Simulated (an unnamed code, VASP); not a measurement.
# Mn2Ga2S5 in two plane-wave programs

Wanted: the spread between two codes on one cell, functional and k mesh. The cell comes out of the VASP series on this material, whose earlier steps may have relaxed, scaled or displaced it; both programs get it as it stands.

Calculated with the unnamed code; plane waves, with VASP 6.6.1 beside it; single point at PBEsol, DFT+U and band structure at PBEsol, DFT+U.

In doubt: warnings of the run leave room for a lower electronic state, so energies may not be the lowest and differences between runs may mislead.

## 1. The structure

Symmetry: P-3m1, No. 164, trigonal system. Conventional cell: a = 3.678 Å, b = 3.678 Å, c = 15.262 Å, α = 90.00°, β = 90.00°, γ = 120.00°. Mn has 6 S at 2.51 to 2.61 Å nearest. Ga has 4 S at 2.19 to 2.35 Å nearest. Nearest to S lie 6 Mn at 2.61 Å. S has 1 Ga at 2.19 Å and 3 Mn at 2.51 Å nearest. Nearest to S lie 3 Ga at 2.35 Å. Farther neighbours and most contacts between anions are not listed.

Coordinates:

```
Mn Ga S
1.0
     3.67777    0.00000    0.00000
    -1.83889    3.18505    0.00000
     0.00000    0.00000   15.26225
Mn Ga S
2 2 5
Cartesian
  0.0000 2.1234 6.1211
  1.8389 1.0617 9.1411
  0.0000 2.1234 12.6684
  1.8389 1.0617 2.5939
  0.0000 0.0000 7.6311
  0.0000 2.1234 10.4789
  1.8389 1.0617 4.7834
  0.0000 2.1234 1.5888
  1.8389 1.0617 13.6735
```

## 2. VASP: single point, PBEsol, DFT+U

With cell and atoms fixed, the geometry can't cause a difference; cores, projectors, grids and the points listed under the comparison can.

Lines of VASP's logs that name or quote its potential files are left out.

INCAR

```
SYSTEM = Mn2Ga2S5
PREC = Accurate
ENCUT = 400
EDIFF = 1E-06
NELM = 100
ISMEAR = 0
SIGMA = 0.05
LREAL = .FALSE.
ALGO = Normal
GGA = PS
NBANDS = 60
ISPIN = 2
MAGMOM = 4 4 0 0 0 0 0 0 0
LDAU = .TRUE.
LDAUTYPE = 2
LDAUL = 2 -1 -1
LDAUU = 3 0 0
LDAUJ = 0 0 0
LDAUPRINT = 1
LASPH = .TRUE.
LMAXMIX = 4
LORBIT = 11
LWAVE = .FALSE.
LCHARG = .TRUE.
ISIF = 2
LELF = .TRUE.
LVHAR = .TRUE.
```

POSCAR

```
Mn2Ga2S5
1.0
    3.6777737886      0.0000000000      0.0000000000
   -1.8388868943      3.1850455303      0.0000000000
    0.0000000000      0.0000000000     15.2622548841
Mn Ga S
2 2 5
Direct
    0.3333333300      0.6666666700      0.4010638604
    0.6666666700      0.3333333300      0.5989361396
    0.3333333300      0.6666666700      0.8300474443
    0.6666666700      0.3333333300      0.1699525557
    0.0000000000      0.0000000000      0.5000000000
    0.3333333300      0.6666666700      0.6865869168
    0.6666666700      0.3333333300      0.3134130832
    0.3333333300      0.6666666700      0.1040994501
    0.6666666700      0.3333333300      0.8959005499
```

KPOINTS

```
Automatic mesh
0
Gamma
6 6 2
0 0 0
```

Potentials, in the order of the species: Mn_pv, Ga_d and S (PBE family, release 64).

Run with:

```bash
$ mpirun -np 8 vasp_std
```

Numbers of over 12 decimals in the logs are rounded to 6 here.

What it wrote:

```text
[banner, memory and clock lines left out]
running    8 mpi-ranks, on    1 nodes
 distrk:  each k-point on    8 cores,    1 groups
 distr:  one band on    1 cores,    8 groups

 POSCAR found type information on POSCAR MnGaS
 POSCAR found :  3 types and       9 ions
|                                                                             |
|           W    W    AA    RRRRR   N    N  II  N    N   GGGG   !!!           |
|           W    W   A  A   R    R  NN   N  II  NN   N  G    G  !!!           |
|           W    W  A    A  R    R  N N  N  II  N N  N  G       !!!           |
|           W WW W  AAAAAA  RRRRR   N  N N  II  N  N N  G  GGG   !            |
|           WW  WW  A    A  R   R   N   NN  II  N   NN  G    G                |
|           W    W  A    A  R    R  N    N  II  N    N   GGGG   !!!           |
|                                                                             |
|     For optimal performance we recommend to set                             |
|       NCORE = 2 up to number-of-cores-per-socket                            |
|     NCORE specifies how many cores store one orbital (NPAR=cpu/NCORE).      |
|     This setting can greatly improve the performance of VASP for DFT.       |
|     The default, NCORE=1 might be grossly inefficient on modern             |
|     multi-core architectures or massively parallel machines. Do your        |
|     Unfortunately you need to use the default for GW and RPA                |
|     calculations (for HF NCORE is supported but not extensively tested      |
|     yet).                                                                   |
|                                                                             |

|                                                                             |
|               ----> ADVICE to this user running VASP <----                  |
|                                                                             |
|     You enforced a specific xc type in the INCAR file but a different       |
|     [... a line on the potential file left out ...]
|     I HOPE YOU KNOW WHAT YOU ARE DOING!                                     |
|                                                                             |

 LDA part: xc-table for (Slater+PW92), standard interpolation
|                                                                             |
|           W    W    AA    RRRRR   N    N  II  N    N   GGGG   !!!           |
|           W    W   A  A   R    R  NN   N  II  NN   N  G    G  !!!           |
|           W    W  A    A  R    R  N N  N  II  N N  N  G       !!!           |
|           W WW W  AAAAAA  RRRRR   N  N N  II  N  N N  G  GGG   !            |
|           WW  WW  A    A  R   R   N   NN  II  N   NN  G    G                |
|           W    W  A    A  R    R  N    N  II  N    N   GGGG   !!!           |
|                                                                             |
|     The number of bands has been changed from the values supplied in        |
|     The orbitals not found in the WAVECAR file will be initialized with     |
|     random numbers, which is usually adequate. For correlated               |
|     calculations, however, you should redo the groundstate calculation.     |
|     I found NBANDS = 60. Now, NBANDS = 64.                                  |
|                                                                             |

 POSCAR, INCAR and KPOINTS ok, starting setup
 FFT: planning ... GRIDC
 FFT: planning ... GRID_SOFT
 FFT: planning ... GRID
 WAVECAR not read
 entering main loop
       N       E                     dE             d eps       ncg     rms          rms(c)
DAV:   1     0.818866147808E+03    0.81887E+03   -0.33132E+04  4352   0.140E+03
DAV:   2     0.792885430644E+02   -0.73958E+03   -0.67431E+03  3736   0.476E+02
DAV:   3    -0.438755789499E+02   -0.12316E+03   -0.11960E+03  4032   0.150E+02
DAV:   4    -0.517616551437E+02   -0.78861E+01   -0.78153E+01  4472   0.407E+01
DAV:   5    -0.520032347764E+02   -0.24158E+00   -0.24124E+00  4472   0.709E+00    0.215E+01
DAV:   6    -0.512110622414E+02    0.79217E+00   -0.23946E+01  4216   0.356E+01    0.227E+01
DAV:   7    -0.513572927715E+02   -0.14623E+00   -0.31008E+00  4168   0.108E+01    0.127E+01
DAV:   8    -0.511345330338E+02    0.22276E+00   -0.58586E-01  4736   0.732E+00    0.675E+00
DAV:   9    -0.512195007580E+02   -0.84968E-01   -0.38191E-01  4912   0.372E+00    0.194E+00
DAV:  10    -0.512277961057E+02   -0.82953E-02   -0.15800E-01  4208   0.266E+00    0.104E+00
DAV:  11    -0.512366007465E+02   -0.88046E-02   -0.12841E-02  4688   0.499E-01    0.561E-01
DAV:  12    -0.512439921377E+02   -0.73914E-02   -0.44576E-03  4112   0.260E-01    0.305E-01
DAV:  13    -0.512463142896E+02   -0.23222E-02   -0.83913E-04  4600   0.162E-01    0.193E-01
DAV:  14    -0.512474684736E+02   -0.11542E-02   -0.27736E-04  4256   0.823E-02    0.126E-01
DAV:  15    -0.512483745024E+02   -0.90603E-03   -0.60202E-04  4096   0.941E-02    0.486E-02
DAV:  16    -0.512484179061E+02   -0.43404E-04   -0.55206E-05  4640   0.292E-02    0.257E-02
DAV:  17    -0.512484324838E+02   -0.14578E-04   -0.13384E-05  3856   0.188E-02    0.144E-02
DAV:  18    -0.512484344965E+02   -0.20126E-05   -0.24759E-06  3848   0.760E-03    0.713E-03
DAV:  19    -0.512484348545E+02   -0.35801E-06   -0.56072E-07  2488   0.305E-03
   1 F= -.51248435E+02 E0= -.51248293E+02  d E =-.283999E-03  mag=     9.9965
```

From OUTCAR (step 2):

```text
ion  position               nearest neighbor table
   1  0.333  0.667  0.401-   7 2.51   7 2.51   7 2.51   5 2.61   5 2.61   5 2.61
   2  0.667  0.333  0.599-   6 2.51   6 2.51   6 2.51   5 2.61   5 2.61   5 2.61
   3  0.333  0.667  0.830-   6 2.19   9 2.35   9 2.35   9 2.35
   4  0.667  0.333  0.170-   7 2.19   8 2.35   8 2.35   8 2.35
   5  0.000  0.000  0.500-   1 2.61   2 2.61   1 2.61   2 2.61   2 2.61   1 2.61
   6  0.333  0.667  0.687-   3 2.19   2 2.51   2 2.51   2 2.51
   7  0.667  0.333  0.313-   4 2.19   1 2.51   1 2.51   1 2.51
   8  0.333  0.667  0.104-   4 2.35   4 2.35   4 2.35
   9  0.667  0.333  0.896-   3 2.35   3 2.35   3 2.35

  LATTYP: Found a hexagonal cell.
 ALAT       =     3.6777737886
 C/A-ratio  =     4.1498623247

 Subroutine GETGRP returns: Found 12 space group operations
 (whereof 12 operations were pure point group operations)

The static configuration has the point symmetry D_3d.

 Found     14 irreducible k-points:

   k-points           NKPTS =     14   k-points in BZ     NKDIM =     14   number of bands    NBANDS=     64

   dimension x,y,z NGX =    24 NGY =   24 NGZ =  100
   dimension x,y,z NGXF=    48 NGYF=   48 NGZF=  200

   ENCUT  =  400.0 eV  29.40 Ry    5.42 a.u.   6.00  6.00 24.89*2*pi/ulx,y,z

   NELECT =      82.0000    total number of electrons

 k-points in reciprocal lattice and weights: Automatic mesh
   0.00000000  0.00000000  0.00000000       0.014
   0.16666667  0.00000000  0.00000000       0.083
   0.33333333  0.00000000  0.00000000       0.083
   0.50000000 -0.00000000  0.00000000       0.042
   0.16666667  0.16666667  0.00000000       0.083
   0.33333333  0.16666667  0.00000000       0.167
   0.33333333  0.33333333  0.00000000       0.028
   0.00000000  0.00000000  0.50000000       0.014
   0.16666667  0.00000000  0.50000000       0.083
[...]
0.33333333  0.16666667  0.50000000       0.167
   0.33333333  0.33333333  0.50000000       0.028

atom =   1  type =  1  l = 2

 onsite density matrix

spin component  1

  0.9314 -0.0000  0.0000  0.0104 -0.0000
 -0.0000  0.9433 -0.0000  0.0000  0.0104
  0.0000 -0.0000  0.9231 -0.0000 -0.0000
  0.0104  0.0000 -0.0000  0.9433 -0.0000
 -0.0000  0.0104 -0.0000 -0.0000  0.9314

spin component  2

  0.0462  0.0000 -0.0000  0.0384 -0.0000
  0.0000  0.0739 -0.0000 -0.0000  0.0384
 -0.0000 -0.0000  0.0152  0.0000 -0.0000
  0.0384 -0.0000  0.0000  0.0739  0.0000
 -0.0000  0.0384 -0.0000  0.0000  0.0462

 occupancies and eigenvectors

  o =  0.0152  v =  0.0000  0.0000  0.0000  0.0000  0.0000  0.0000 -0.0000  1.0000 -0.0000  0.0000      0.0000  0.0000  0.0000  0.0000  0.0000  0.0000  0.0000  0.0000  0.0000  0.0000
  o =  0.0193  v =  0.0000  0.0000  0.0000  0.0000  0.0000  0.0048 -0.5748 -0.0000 -0.0034  0.8182      0.0000  0.0000  0.0000  0.0000  0.0000  0.0000  0.0000  0.0000  0.0000  0.0000
  o =  0.0193  v =  0.0000  0.0000  0.0000  0.0000  0.0000  0.8182  0.0034 -0.0000 -0.5748 -0.0048      0.0000  0.0000  0.0000  0.0000  0.0000  0.0000  0.0000  0.0000  0.0000  0.0000
  o =  0.1008  v =  0.0000  0.0000  0.0000  0.0000  0.0000  0.0016 -0.8183  0.0000  0.0023 -0.5748      0.0000  0.0000  0.0000  0.0000  0.0000  0.0000  0.0000  0.0000  0.0000  0.0000
  o =  0.1008  v =  0.0000  0.0000  0.0000  0.0000  0.0000 -0.5748 -0.0023  0.0000 -0.8183 -0.0016      0.0000  0.0000  0.0000  0.0000  0.0000  0.0000  0.0000  0.0000  0.0000  0.0000
  o =  0.9231  v = -0.0000 -0.0000  1.0000  0.0000  0.0000  0.0000  0.0000  0.0000  0.0000  0.0000      0.0000  0.0000  0.0000  0.0000  0.0000  0.0000  0.0000  0.0000  0.0000  0.0000
  o =  0.9254  v = -0.0012  0.5014  0.0000  0.0007 -0.8652  0.0000  0.0000  0.0000  0.0000  0.0000      0.0000  0.0000  0.0000  0.0000  0.0000  0.0000  0.0000  0.0000  0.0000  0.0000
  o =  0.9254  v = -0.8652 -0.0007 -0.0000  0.5014  0.0012  0.0000  0.0000  0.0000  0.0000  0.0000      0.0000  0.0000  0.0000  0.0000  0.0000  0.0000  0.0000  0.0000  0.0000  0.0000
  o =  0.9493  v =  0.0000  0.8652 -0.0000  0.0000  0.5014  0.0000  0.0000  0.0000  0.0000  0.0000      0.0000  0.0000  0.0000  0.0000  0.0000  0.0000  0.0000  0.0000  0.0000  0.0000
  o =  0.9493  v =  0.5014 -0.0000 -0.0000  0.8652 -0.0000  0.0000  0.0000  0.0000  0.0000  0.0000      0.0000  0.0000  0.0000  0.0000  0.0000  0.0000  0.0000  0.0000  0.0000  0.0000

atom =   2  type =  1  l = 2

 onsite density matrix

spin component  1

spin component  2

 occupancies and eigenvectors

[...]
o =  0.1008  v =  0.0000  0.0000  0.0000  0.0000  0.0000 -0.5748 -0.0019  0.0000 -0.8183 -0.0014      0.0000  0.0000  0.0000  0.0000  0.0000  0.0000  0.0000  0.0000  0.0000  0.0000
  o =  0.9231  v =  0.0000  0.0000 -1.0000  0.0000 -0.0000  0.0000  0.0000  0.0000  0.0000  0.0000      0.0000  0.0000  0.0000  0.0000  0.0000  0.0000  0.0000  0.0000  0.0000  0.0000
  o =  0.9254  v =  0.0000 -0.5014 -0.0000  0.0000  0.8652  0.0000  0.0000  0.0000  0.0000  0.0000      0.0000  0.0000  0.0000  0.0000  0.0000  0.0000  0.0000  0.0000  0.0000  0.0000
  o =  0.9254  v = -0.8652 -0.0000  0.0000  0.5014 -0.0000  0.0000  0.0000  0.0000  0.0000  0.0000      0.0000  0.0000  0.0000  0.0000  0.0000  0.0000  0.0000  0.0000  0.0000  0.0000
  o =  0.9493  v =  0.0000 -0.8652  0.0000 -0.0000 -0.5014  0.0000  0.0000  0.0000  0.0000  0.0000      0.0000  0.0000  0.0000  0.0000  0.0000  0.0000  0.0000  0.0000  0.0000  0.0000
  o =  0.9493  v =  0.5014 -0.0000  0.0000  0.8652 -0.0000  0.0000  0.0000  0.0000  0.0000  0.0000      0.0000  0.0000  0.0000  0.0000  0.0000  0.0000  0.0000  0.0000  0.0000  0.0000

 average (electrostatic) potential at core
       1 -69.2675       2 -69.2675       3 -65.9641       4 -65.9641       5 -85.9458
       6 -86.2090       7 -86.2090       8 -87.4279       9 -87.4279

 E-fermi :   5.4147

 spin component 1
 k-point     1 :       0.0000    0.0000    0.0000
  band No.  band energies     occupation
    ...
     42       3.9773      1.00000
     43       4.6265      1.00000
     44       4.6265      1.00000
     45       5.3517      0.96253
     46       5.3517      0.96253
     47       5.4970      0.00993
     48       6.0058      0.00000
     49       8.2126      0.00000
     50       8.8328      0.00000
     51       9.1400      0.00000
    ...

 k-point     2 :       0.1667    0.0000    0.0000
  band No.  band energies     occupation
    ...
     42       3.7365      1.00000
     43       3.8968      1.00000
     44       4.3894      1.00000
     45       4.4320      1.00000
     46       5.2593      0.99999
     47       6.6322      0.00000
     48       6.8645      0.00000
     49       8.4012      0.00000
     50       8.6585      0.00000
     51       9.2780      0.00000
    ...

 k-point     3 :       0.3333    0.0000    0.0000
  band No.  band energies     occupation
    ...
     42       3.0166      1.00000
     43       3.3043      1.00000
     44       4.0706      1.00000
     45       4.1979      1.00000
     46       5.2291      1.00000
     47       6.3705      0.00000
     48       6.6191      0.00000
     49       7.4664      0.00000
     50       8.2097      0.00000
     51       8.7728      0.00000
    ...

 k-point     4 :       0.5000   -0.0000    0.0000
  band No.  band energies     occupation
    ...
     42       2.4982      1.00000
     43       2.8058      1.00000
     44       3.8788      1.00000
     45       4.5804      1.00000
     46       5.2417      1.00000
     47       6.0134      0.00000
     48       6.4254      0.00000
     49       6.9003      0.00000
     50       7.6442      0.00000
     51       8.2922      0.00000
    ...

 k-point     5 :       0.1667    0.1667    0.0000
  band No.  band energies     occupation
    ...
     42       3.1575      1.00000
     43       3.2292      1.00000
     44       4.2127      1.00000
     45       4.2767      1.00000
     46       4.6774      1.00000
     47       7.4074      0.00000
     48       7.4413      0.00000
     49       8.2511      0.00000
     50       8.5753      0.00000
     51       9.0057      0.00000
    ...

 k-point     6 :       0.3333    0.1667    0.0000
  band No.  band energies     occupation
    ...
     42       2.4411      1.00000
     43       3.1460      1.00000
     44       3.3032      1.00000
     45       4.2872      1.00000
     46       4.7350      1.00000
     47       7.0434      0.00000
     48       7.5134      0.00000
     49       7.7037      0.00000
     50       8.0518      0.00000
     51       9.0631      0.00000
    ...

  Total        0.0329510      0.0329510     -0.0076189      0.0000000      0.0000000      0.0000000
  in kB        0.2952972      0.2952972     -0.0682780      0.0000000      0.0000000      0.0000000
  external PRESSURE =       0.1741054 kB  Pullay stress =       0.0000000 kB

  energy-cutoff  :      400.00
  volume of cell :      178.78
      direct lattice vectors                 reciprocal lattice vectors
     3.677773789  0.000000000  0.000000000     0.271903618  0.156983627  0.000000000
    -1.838886894  3.185045530  0.000000000     0.000000000  0.313967254  0.000000000
     0.000000000  0.000000000 15.262254884     0.000000000  0.000000000  0.065521118

 POSITION                                       TOTAL-FORCE (eV/Angst)
 -----------------------------------------------------------------------------------
     -0.00000      2.12336      6.12114         0.000000     -0.000000     -0.004158
      1.83889      1.06168      9.14112        -0.000000      0.000000      0.004158
     -0.00000      2.12336     12.66840         0.000000      0.000000      0.002982
      1.83889      1.06168      2.59386         0.000000      0.000000     -0.002982
      0.00000      0.00000      7.63113        -0.000000      0.000000      0.000000
     -0.00000      2.12336     10.47886        -0.000000      0.000000      0.002367
      1.83889      1.06168      4.78339         0.000000     -0.000000     -0.002367
     -0.00000      2.12336      1.58879        -0.000000     -0.000000      0.004371
      1.83889      1.06168     13.67346         0.000000      0.000000     -0.004371
 -----------------------------------------------------------------------------------
    total drift:                                0.000000      0.000000     -0.000000

  FREE ENERGIE OF THE ION-ELECTRON SYSTEM (eV)
  ---------------------------------------------------
  free  energy   TOTEN  =       -51.2484348545 eV

  energy  without entropy=      -51.2481508551  energy(sigma->0) =      -51.24829285

 total charge
# of ion       s       p       d       tot
------------------------------------------
    1        0.233   6.195   4.909  11.336
    2        0.233   6.195   4.909  11.336
    3        0.832   0.770  10.057  11.659
    4        0.832   0.770  10.057  11.659
    5        1.319   2.422   0.000   3.740
    6        1.320   2.435   0.000   3.755
    7        1.320   2.435   0.000   3.755
    8        1.338   2.355   0.000   3.692
    9        1.338   2.355   0.000   3.692
--------------------------------------------------
tot          8.762  25.931  29.932  64.626

 magnetization (x)
# of ion       s       p       d       tot
------------------------------------------
    1        0.041   0.037   4.407   4.485
    2        0.041   0.037   4.407   4.485
    3        0.012   0.010   0.004   0.026
    4        0.012   0.010   0.004   0.026
    5        0.021   0.066   0.000   0.087
    6        0.016   0.033   0.000   0.048
    7        0.016   0.033   0.000   0.048
    8        0.001   0.017   0.000   0.018
    9        0.001   0.017   0.000   0.018
--------------------------------------------------
tot          0.161   0.259   8.822   9.242

[... 6 further parts left out ...]
```

With spin, VASP writes an ELF for each channel.

[end of part 1 of 3]

[Lines on the potential files, build, host, timing and source positions are cut from VASP's logs without a mark.]

[Logs are printed without paths, hosts, clocks, repeated set-up lines and the standing remarks that a program may print on its own settings, such as how far it seeks lower states.]

[Hosts, paths, dates, database ids (printed as entryN), source tags and the programs' standing remarks are cut or masked in the printed files.]
